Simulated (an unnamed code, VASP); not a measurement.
# Cross-check of V3Mo (Fm-3m) between VASP and the unnamed code

Wanted: the spread between two codes on one cell, functional and k mesh. The cell is taken from a series of runs on this material, whose earlier steps may have relaxed, scaled, displaced or heated it; both programs get it as it stands.

Program: the unnamed code. Level of theory: plane waves, with VASP 6.6.1 beside it; PBEsol. Results are calculated unless marked as measured.

## (1) Set-up

Symmetry: Fm-3m, No. 225, cubic system. Conventional cell: a = 6.048 Å, b = 6.048 Å, c = 6.048 Å, α = 90.00°, β = 90.00°, γ = 90.00°. Nearest to V lie 4 V at 2.62 Å and 4 Mo at 2.62 Å. V has 8 V at 2.62 Å nearest. Mo has 8 V at 2.62 Å nearest. Farther neighbours are not listed.

## (2) the unnamed code: relaxation of cell and atoms, PBEsol

The unnamed code runs on its PAW soft_1 files.

The relaxed volume is the usual yardstick between codes: in a stiff, nearly cubic crystal its relative difference is about their pressure difference at one cell divided by the bulk modulus.

Contents of input.yaml:

```yaml
crystal:
  lattice:
    - [0.0, 3.0240871, 3.0240871]
    - [3.0240871, 0.0, 3.0240871]
    - [3.0240871, 3.0240871, 0.0]
  atoms:
    - { symbol: V, position: [0.25, 0.25, 0.25] }
    - { symbol: V, position: [0.75, 0.75, 0.75] }
    - { symbol: V, position: [0.5, 0.5, 0.5] }
    - { symbol: Mo, position: [0.0, 0.0, 0.0] }
basis:
  ecutwfc: 420
  xc_grid: 2
hamiltonian:
  xc: pbesol
  pseudopotentials: { kind: paw, paw: { folder: soft_1 }, xc_functional: pbe }
kpoints:
  mp_grid: { grid: [11, 11, 11] }
scf:
  occupations: { method: fermi_dirac, width: 0.05 }
  max_iter: 150
output:
  forces: true
  stress: true
relax:
  f_tol: 0.01
  max_steps: 60
  cell: {}
checkpoint:
  write: "../pbesol.run"
  compress: false
  write_wavefunctions: false
  write_every: 100000
```

Started as:

```bash
$ dft run input.yaml --threads 4 --pin off --max-ram 7536MiB --backend cpu --events-out ev --progress --plain --runs-dir out
```

Numbers of over 12 decimals in the logs are rounded to 6 here.

Output:

```text
Engine: dft, aarch64-unknown-linux-gnu
Pseudopotentials: kind: paw
Pseudopotential: V, paw, valence charge 13, recommended cutoff 420 eV (normal), soft_1/V.paw
Pseudopotential: Mo, paw, valence charge 14, recommended cutoff 420 eV (normal), soft_1/Mo.paw
Functional definition: PBEsol
  exchange = pbesol_x
  correlation = pbesol_c
Crystal: 4 atoms, lattice volume = 55.311 Å³
Basis set: ecut = 420 eV, 1067 PW (Γ), exchange–correlation on 60×60×60 points (8 copies of the dense FFT grid, shifted against one another)
Bands: 32, of which v1, the nominal top of the filled ones, is band 27 counted from 1 (26 counted from 0)
Symmetry: 48 space group operations
Space group: Fm-3m (ITA 225), of the structure as read, at distance tolerance 3.8e-5 Å
k-points: 56 of 1331
Non-local potential: V, projectors of the file, l = 0: 3, l = 1: 2, l = 2: 3, l = 3: 1
Non-local potential: Mo, projectors of the file, l = 0: 3, l = 1: 2, l = 2: 2, l = 3: 1
PAW form: soft (Blöchl's): semilocal exchange-correlation on the pseudo side does not see the compensation charge
PAW frozen core: V, regenerated for the run's functional, and the local potential with it (the file was generated under x = pbe(κ = 0.804, μ = 0.219515), c = pbe(β = 0.066725))
PAW frozen core: Mo, regenerated for the run's functional, and the local potential with it (the file was generated under x = pbe(κ = 0.804, μ = 0.219515), c = pbe(β = 0.066725))
PAW one-centre angular grid: V, 590 points (default); XC on 64 Gauss nodes
PAW one-centre angular grid: Mo, 590 points (default); XC on 64 Gauss nodes
Initial density: superposition of atomic densities (chi_scale 0.1, normalization cell, long waves kept (reshape's long-wave potential 0.00 eV rms))
Initial wavefunctions: pseudopotential atomic-orbital guess
Functional: x = pbesol(κ = 0.804, μ = 0.123457), c = pbesol(β = 0.046)
SCF iter   1: F=—  HF=-13559.776332 eV  |F-HF|=—  |Δ(HF+E_count)|=         —  Δρ=1.74e-1  dr2=3.65e1  ethr=3.10e-3  ⟨swp⟩=3.5  Hψ=5663  notcnv=0
preconditioner: auto → Kerker (q_TF=auto, 2.709 Å⁻¹)  [metal: Δε(μ)=0.008 eV  Ē_g=3.424 eV  σ=0.050 eV  W_gap=0.04  n_scr=14 (ndim 8)  ℏωp=22.9 eV  f_vac=0.000  D(μ)=5.32/eV (n_scr^D=64)]
SCF iter   2: F=—  HF=-13554.355884 eV  |F-HF|=—  |Δ(HF+E_count)|=    5.42e0  Δρ=6.55e-2  dr2=3.99e0  ethr=3.10e-3  ⟨swp⟩=2.9  Hψ=4043  notcnv=0
SCF iter   3: F=—  HF=-13553.647242 eV  |F-HF|=—  |Δ(HF+E_count)|=   7.09e-1  Δρ=1.94e-2  dr2=1.89e-1  ethr=3.10e-3  ⟨swp⟩=4.1  Hψ=3668  notcnv=0
SCF iter   4: F=—  HF=-13553.650138 eV  |F-HF|=—  |Δ(HF+E_count)|=   2.90e-3  Δρ=7.10e-3  dr2=3.00e-2  ethr=3.58e-4  ⟨swp⟩=2.5  Hψ=2719  notcnv=0
SCF iter   5: F=—  HF=-13553.645998 eV  |F-HF|=—  |Δ(HF+E_count)|=   4.14e-3  Δρ=1.41e-3  dr2=5.51e-4  ethr=5.67e-5  ⟨swp⟩=2.1  Hψ=2639  notcnv=0
SCF iter   6: F=—  HF=-13553.646034 eV  |F-HF|=—  |Δ(HF+E_count)|=   3.61e-5  Δρ=2.91e-4  dr2=2.25e-5  ethr=1.04e-6  ⟨swp⟩=2.2  Hψ=2638  notcnv=0
SCF iter   7: F=—  HF=-13553.646038 eV  |F-HF|=—  |Δ(HF+E_count)|=   3.55e-6  Δρ=6.42e-5  dr2=1.98e-6  ethr=4.24e-8  ⟨swp⟩=2.6  Hψ=2883  notcnv=0
SCF iter   8: F=-13553.646038 eV  HF=-13553.646038 eV  |F-HF|=5.65e-8  |Δ(HF+E_count)|=   6.61e-8  Δρ=1.33e-5  dr2=8.95e-8  ethr=1.89e-10  ⟨swp⟩=3.0  Hψ=6788  notcnv=0
SCF 1 converged in 8 iterations: F = -13553.646038 eV  dr2 = 8.95e-8
  greatest PAW one-centre occupation: 1.000 electrons in one spin orbital (limit 2), on the V atom at site 1 (counted from 0), in its partial waves of l = 0
relax step   1: F+E_penalty+E_count = -13553.64603786 eV  Δ(F+E_penalty+E_count) = +0.000e0 eV  max|allowed force component| = 5.204e-18 eV/Å  Δτ_max = 0.0000 Å  P = -5.139 GPa  Ω = 55.311 Å³  (8 SCF iters, dr2 threshold 1.00e-7 eV, accepted)
[...]
relax step   2: F+E_penalty+E_count = -13553.66497837 eV  Δ(F+E_penalty+E_count) = -1.894e-2 eV  max|allowed force component| = 2.371e-17 eV/Å  Δτ_max = 0.0000 Å  P = +2.533 GPa  Ω = 53.350 Å³  energy of the carried Pulay correction = +1.623e-3 eV  (6 SCF iters, dr2 threshold 4.00e-7 eV, accepted)
[...]
relax step   3: F+E_penalty+E_count = -13553.66922387 eV  Δ(F+E_penalty+E_count) = -4.246e-3 eV  max|allowed force component| = 3.672e-17 eV/Å  Δτ_max = 0.0000 Å  P = -0.087 GPa  Ω = 53.982 Å³  energy of the carried Pulay correction = +1.094e-3 eV  (6 SCF iters, dr2 threshold 4.00e-7 eV, accepted)
[...]
relax step   4: F+E_penalty+E_count = -13553.66924734 eV  Δ(F+E_penalty+E_count) = -2.346e-5 eV  max|allowed force component| = 1.850e-17 eV/Å  Δτ_max = 0.0000 Å  P = -0.001 GPa  Ω = 53.961 Å³  energy of the carried Pulay correction = +1.112e-3 eV  (6 SCF iters, dr2 threshold 1.88e-8 eV, accepted)
[...]
relax step   5: F+E_penalty+E_count = -13553.66813283 eV  Δ(F+E_penalty+E_count) = +1.115e-3 eV  max|allowed force component| = 1.590e-17 eV/Å  Δτ_max = 0.0000 Å  P = -0.006 GPa  Ω = 53.961 Å³  stress off target by 5.64e-3 GPa  SCF on the basis re-selected at this cell (its energy is not comparable with the rows above)  (6 SCF iters)
basis re-selected at this cell: Δ(F+E_penalty+E_count) = +1.115e-3 eV, ΔP = -0.004 GPa vs the last step (what re-selecting the basis moved, of the pressure what is left beyond the Pulay correction that the steps carried, after the strain that the cell walked since its last selection, with what the two solves' SCF thresholds leave and, on support functions, any second-order correction that the steps lacked; it is no m [...]
SCF converged after 6 iterations
Free energy (F): -13553.668133 eV
Harris-Foulkes:  -13553.668133 eV  (|F-HF|=3.64e-12)
Internal energy: -13553.625189 eV  (E = F + TS)
E sigma→0 (E₀):  -13553.646661 eV
Entropy (-TS):   -0.042944 eV (-10.736 meV/atom)
Fermi energy:    18.297714 eV
--- Per-component energies (eV) ---
  E_band       = -445.289164
  E_kinetic    = 1313.920170
  E_local      = -3612.012299  (includes V_loc(G=0)·N_el)
  E_nonlocal   = 400.306403
  E_hartree    = 1453.312627
  E_xc         = -520.120069
  E_vxc        = -657.532298  (∫ρ·V_xc dr)
  E_paw        = -6451.474777  (= ΣΔE_a)
  E_vpaw       = -796.599343  (= ΣTr[D̂ρ^β])
  E_aug_tail   = 0.002994  (compensation charges beyond the density's cutoff)
  E_ewald      = -6138.218576
  E_core_change = 0.658338  (= ΣΔE_core)
  E_smearing   = -0.042944  (= −TS)
  E_closure    = -0.000000  (closes the sum)
  Σ components = -13553.668133   (vs F -13553.668133, Δ=0.00e0)
--- Forces (eV/Å), atoms counted from 1 ---
  atom   1  V      0.00000000     0.00000000    -0.00000000
  atom   2  V     -0.00000000    -0.00000000     0.00000000
  atom   3  V      0.00000000    -0.00000000    -0.00000000
  atom   4  Mo     0.00000000    -0.00000000    -0.00000000
  max |Σ_I F_I| component: 3.47e-18 eV/Å
--- Stress (GPa, compression-positive) ---
       -0.005640       0.000000       0.000000
        0.000000      -0.005640      -0.000000
        0.000000      -0.000000      -0.005640
  P = ⅓ Tr σ = -0.0056 GPa (-0.056 kbar)
--- Relaxed structure (4 steps of the walk, 4 accepted, 1 SCFs on fresh bases) ---
  F+E_penalty+E_count = -13553.66813283 eV   max|allowed force component| = 1.590e-17 eV/Å   (the final SCF, on the basis selected at the relaxed cell)
  cell:  # Å, volume = 53.9608 Å³
    - [0, 2.999273, 2.999273]
    - [2.999273, 0, 2.999273]
    - [2.999273, 2.999273, 0]
  atoms:
    - { symbol: V, position: [0.25, 0.25, 0.25] }
    - { symbol: V, position: [0.750000, 0.750000, 0.750000] }
    - { symbol: V, position: [0.5, 0.5, 0.5] }
    - { symbol: Mo, position: [0, 0, 0] }
```

Run time: 5.5 s. Hardware: 4 threads of Arm Neoverse V2, shared host; peak memory 0.42 GiB.

Reading the cycles: dr2 is the Hartree energy of the density residual (eV), the measure of convergence; HF is the Harris–Foulkes estimate of the energy, which meets the free energy F at convergence.

[end of part 1 of 2]

[Lines on the potential files, build, host, timing and source positions are cut from VASP's logs without a mark.]

[Logs are printed without paths, hosts, clocks, repeated set-up lines and the standing remarks that a program may print on its own settings, such as how far it seeks lower states.]

[Hosts, paths, dates, database ids (printed as entryN), source tags and the programs' standing remarks are cut or masked in the printed files.]

[VASP runs that did not converge can be left out without a line of their own.]
